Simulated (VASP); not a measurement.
SmCo5, 6 atoms in the cell. The structure is hexagonal, space group P6/mmm (No. 191). Conventional cell: a = 5.002 Å, b = 5.002 Å, c = 3.964 Å, α = 90.00°, β = 90.00°, γ = 120.00°. Sm (site symmetry 6/mmm) is surrounded by 18 Co at 2.89 to 3.19 Å. Around Co (site symmetry mmm) lie 8 Co at 2.45 to 2.50 Å. Co (site symmetry -6m2) is surrounded by 6 Co at 2.45 Å. 

- Program: VASP 6.6.1
- Task: relaxation of cell and atoms
- Functional: PBE
- Potentials or basis: VASP PAW PBE potentials, release 64 (Sm_3, Co), 4f in core
- Cutoff: 600 eV
- k mesh: 6 × 6 × 7
- Occupations: fermi-dirac, width 0.05 eV
- Spin: collinear spin, ferromagnetic start
- Starting moments: [5.0, 2.0, 2.0, 2.0, 2.0, 2.0] μB
- Further INCAR settings: ALGO = Fast; EDIFF = 1e-06; IBRION = 2; EDIFFG = -0.01; NSW = 40; ISIF = 3

Potentials or basis: VASP PAW PBE potentials, release 64 (Sm_3, Co), 4f in core.

Run with:

```console
$ cat potpaw_PBE.64/Sm_3/POTCAR potpaw_PBE.64/Co/POTCAR > POTCAR
$ mpirun -np 1 vasp_std > vasp.out
```

Hardware: 1 thread of Intel(R) Xeon(R) Platinum 8488C (Sapphire Rapids) (shared host).

**Question.** Estimate the wall time of this run.

**Answer.** Wall time 9.2 min on 1 thread of Intel(R) Xeon(R) Platinum 8488C (Sapphire Rapids), with other jobs on the host, peak memory 0.38 GiB. Counts: scf iterations 42, k points 28, ion steps 3.
